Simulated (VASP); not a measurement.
# TaRu (P4mm) in VASP: a series of runs, part 2 of 3

VASP 6.6.1. Earlier steps stand in the parts before.

## (3) Single point, r2SCAN (all Ta atoms moved +0.375 Å, as atom 1 along Cartesian [0 0 1])

POSCAR

```
TaRu
1.0
    3.0530000000      0.0000000000      0.0000000000
    0.0000000000      3.0530000000      0.0000000000
    0.0000000000      0.0000000000      3.3890000000
Ta Ru
1 1
Direct
    0.5000000000      0.5000000000      0.6106521098
    0.0000000000      0.0000000000      0.0000000000
```

INCAR.step1

```
PREC = Accurate ; ENCUT = 520
ISMEAR = 0 ; SIGMA = 0.15
LREAL = F ; LASPH = T
NELM = 80 ; NBANDS = 20
GGA = PE ; ALGO = Normal
EDIFF = 1E-4 ; LWAVE = T
LCHARG = F
```

INCAR.step2

```
PREC = Accurate ; ENCUT = 520
EDIFF = 1E-7 ; ISMEAR = 0
SIGMA = 0.15 ; LREAL = F
LASPH = T ; NELM = 80
ALGO = Normal ; ISIF = 2
LWAVE = F ; LCHARG = F
METAGGA = R2SCAN ; LMIXTAU = T
NBANDS = 20 ; ISTART = 1
```

KPOINTS

```
Automatic mesh
0
Gamma
  16 16 14
```

Potentials or basis: VASP PAW PBE potentials, release 64 (Ta_pv, Ru_pv).

Started as:

```console
$ cat potpaw_PBE.64/Ta_pv/POTCAR potpaw_PBE.64/Ru_pv/POTCAR > POTCAR
$ cp INCAR.step1 INCAR
$ mpirun -np 1 vasp_std > vasp.out
$ cp INCAR.step2 INCAR
$ mpirun -np 1 vasp_std > vasp.out
```

OUTCAR:

```text
PREC = Accurate
   ENCUT = 520
   EDIFF = 1E-7
   ISMEAR = 0
   LREAL = F
   LASPH = T
   NELM = 80
   ISIF = 2
   METAGGA = R2SCAN
   ISTART = 1

 ion  position               nearest neighbor table
   1  0.500  0.500  0.611-   2 2.53   2 2.53   2 2.53   2 2.53   2 2.99   2 2.99   2 2.99   2 2.99

   2  0.000  0.000  0.000-   1 2.53   1 2.53   1 2.53   1 2.53   1 2.99   1 2.99   1 2.99   1 2.99

  LATTYP: Found a simple tetragonal cell.
 ALAT       =     3.0530000000
 C/A-ratio  =     1.1100556829

  Lattice vectors:

 A1 = (   3.0530000000,   0.0000000000,   0.0000000000)
 A2 = (   0.0000000000,   3.0530000000,   0.0000000000)
 A3 = (   0.0000000000,   0.0000000000,   3.3890000000)

Analysis of symmetry for initial positions (statically):
=====================================================================
 Subroutine PRICEL returns:
 Original cell was already a primitive cell.

 Routine SETGRP: Setting up the symmetry group for a
 simple tetragonal supercell.

 Subroutine GETGRP returns: Found  8 space group operations
 (whereof  8 operations were pure point group operations)
 out of a pool of 16 trial point group operations.

The static configuration has the point symmetry C_4v.

Analysis of symmetry for dynamics (positions and initial velocities):
=====================================================================
 Subroutine PRICEL returns:
 Original cell was already a primitive cell.

 Routine SETGRP: Setting up the symmetry group for a
 simple tetragonal supercell.

 Subroutine GETGRP returns: Found  8 space group operations
 (whereof  8 operations were pure point group operations)
 out of a pool of 16 trial point group operations.

The dynamic configuration has the point symmetry C_4v.

[... 103 lines left out ...]
   NFREE  =      0    steps in history (QN), initial steepest desc. (CG)
   ISIF   =      2    stress and relaxation
   ISYM   =      2    0-nonsym 1-usesym 2-fastsym
   POTIM  = 0.5000    time-step for ionic-motion
   TEBEG  =    0.0;   TEEND  =   0.0 temperature during run
   PSTRESS=    0.0 pullay stress
   NELECT =      25.0000    total number of electrons
   NUPDOWN=      -1.0000    fix difference up-down
   EMIN   =  10.00;   EMAX   =-10.00  energy-range for DOS
   EFERMI =   0.00;   METHOD = LEGACY
   ISMEAR =     0;   SIGMA  =   0.15  broadening in eV -4-tet -1-fermi 0-gaus
   EFERMI_NEDOS =   21; number of points for ismear=-14 and -15
   IALGO  =     38    algorithm
   IMIX   =      4    mixing-type and parameters
     AMIX     =   0.40;   BMIX     =  1.00
     AMIX_MAG =   1.60;   BMIX_MAG =  1.00
  volume/ion in A,a.u.               =      15.79       106.58
  Fermi-wavevector in a.u.,A,eV,Ry     =   1.514304  2.861620 31.199751  2.293117
  Thomas-Fermi vector in A             =   2.623980
   LORBIT       =      0    0 simple, 1 ext, 2 COOP (PROOUT), +10 PAW based schemes
   METAGGA = R2SCAN    functional components
   LHFCALC =     F    Hartree Fock is set to
   AEXX    =    0.0000 exact exchange contribution
   IVDW    =     0    specifies the selected vdW correction
   LEPSILON=     F    determine dielectric tensor
   LRPA    =     F    only Hartree local field effects (RPA)
 non-spin polarized calculation
 Gauss-broadening in eV      SIGMA  =   0.15
  energy-cutoff  :      520.00
  volume of cell :       31.59
 maximum number of plane-waves:       870
 NGX is ok and might be reduce to    24
   NGX = 11   NGY = 11   NGZ = 13

 number of electron      25.0000007 magnetization

 Free energy of the ion-electron system (eV)
  ---------------------------------------------------
  ext. energy  EPLUGINS =         0.00000000
  ---------------------------------------------------
  free energy    TOTEN  =       -74.22584729 eV

  energy without entropy =      -74.20387263  energy(sigma->0) =      -74.21485996

 E-fermi :   9.2635     XC(G=0): -14.4098

 val. band max:        9.2596013116   @ k =   0.3125   0.1250   0.2857
 cond. band min:       9.2656156929   @ k =   0.3750   0.0625   0.2143
 fundamental gap:      0.0060143813
 Fermi energy:         9.2635157955

 k-point     1 :       0.0000    0.0000    0.0000
  band No.  band energies     occupation
      1     -35.1831      2.00000
      2     -35.1831      2.00000
      3     -35.0888      2.00000
      4     -26.7330      2.00000
      5     -26.5711      2.00000
      6     -26.5711      2.00000
[... 541 lines left out ...]
     19      18.0728      0.00000
     20      19.9754      0.00000

 [... further k-points ...]
[... 5 lines left out ...]
  --------------------------------------------------------------------------------------
  -------------------------------------------------------------------------------------
  Total        2.5568681      2.5568681      2.1123177      0.0000000      0.0000000      0.0000000
  in kB      129.6861905    129.6861905    107.1382710      0.0000000      0.0000000      0.0000000
  external PRESSURE =     122.1702173 kB  Pullay stress =       0.0000000 kB

 VOLUME and BASIS-vectors are now :
 -----------------------------------------------------------------------------
  energy-cutoff  :      520.00
  volume of cell :       31.59
      direct lattice vectors                 reciprocal lattice vectors
     3.053000000  0.000000000  0.000000000     0.327546675  0.000000000  0.000000000
     0.000000000  3.053000000  0.000000000     0.000000000  0.327546675  0.000000000
     0.000000000  0.000000000  3.389000000     0.000000000  0.000000000  0.295072293

 POSITION                                       TOTAL-FORCE (eV/Angst)
 -----------------------------------------------------------------------------------
      1.52650      1.52650      2.06950         0.000000      0.000000     -2.922380
      0.00000      0.00000      0.00000         0.000000     -0.000000      2.922380
 -----------------------------------------------------------------------------------
    total drift:                                0.000000     -0.000000      0.000093

  FREE ENERGIE OF THE ION-ELECTRON SYSTEM (eV)
  ---------------------------------------------------
  free  energy   TOTEN  =       -74.2258472926 eV

  energy  without entropy=      -74.2038726317  energy(sigma->0) =      -74.21485996
```

OSZICAR.step1:

```text
N       E                     dE             d eps       ncg     rms          rms(c)
DAV:   1     0.233749883514E+03    0.23375E+03   -0.14211E+04 14400   0.129E+03
DAV:   2    -0.164255915915E+02   -0.25018E+03   -0.24470E+03 15592   0.400E+02
DAV:   3    -0.221360065972E+02   -0.57104E+01   -0.56534E+01 16824   0.624E+01
DAV:   4    -0.221793345554E+02   -0.43328E-01   -0.43272E-01 16844   0.549E+00
DAV:   5    -0.221801090453E+02   -0.77449E-03   -0.77411E-03 17684   0.632E-01    0.190E+01
DAV:   6    -0.213731139902E+02    0.80700E+00   -0.11107E+00 16440   0.982E+00    0.840E+00
DAV:   7    -0.212279816429E+02    0.14513E+00   -0.84983E-01 16012   0.606E+00    0.222E+00
DAV:   8    -0.211752620647E+02    0.52720E-01   -0.33016E-01 16488   0.349E+00    0.785E-01
DAV:   9    -0.211720106943E+02    0.32514E-02   -0.11195E-02 16772   0.936E-01    0.196E-01
DAV:  10    -0.211720542469E+02   -0.43553E-04   -0.28318E-04 16812   0.148E-01
   1 F= -.21172054E+02 E0= -.21160347E+02  d E =-.234154E-01
```

It took 9.1 min on 1 thread of AMD EPYC 7R13 (Zen 3), shared host; peak memory 0.31 GiB.

What came out:

```yaml
Free_energy: -74.2258 eV
Pressure: 12.2 GPa
Largest_force: 2.922 eV/Å
Band_gap_on_the_k_mesh: zero (an odd number of electrons rules out a gap without spin polarisation)
```

Forces on the atoms (eV/Å):
```
Ta   0.000  0.000 -2.922
Ru   0.000  0.000  2.922
```

Stress tensor (GPa, compression positive):
```
12.97  0.00  0.00
 0.00 12.97  0.00
 0.00  0.00 10.71
```

Caveat: the cell differs from its parent crystal (all Ta atoms moved +0.375 Å, as atom 1 along Cartesian [0 0 1]); the cell stands under pressure; the PAW data sets were made with another functional, which shifts forces and pressure a little; spin-orbit coupling is left out, which moves the levels of the heavy elements.

(Continued in part 3 of 3.)
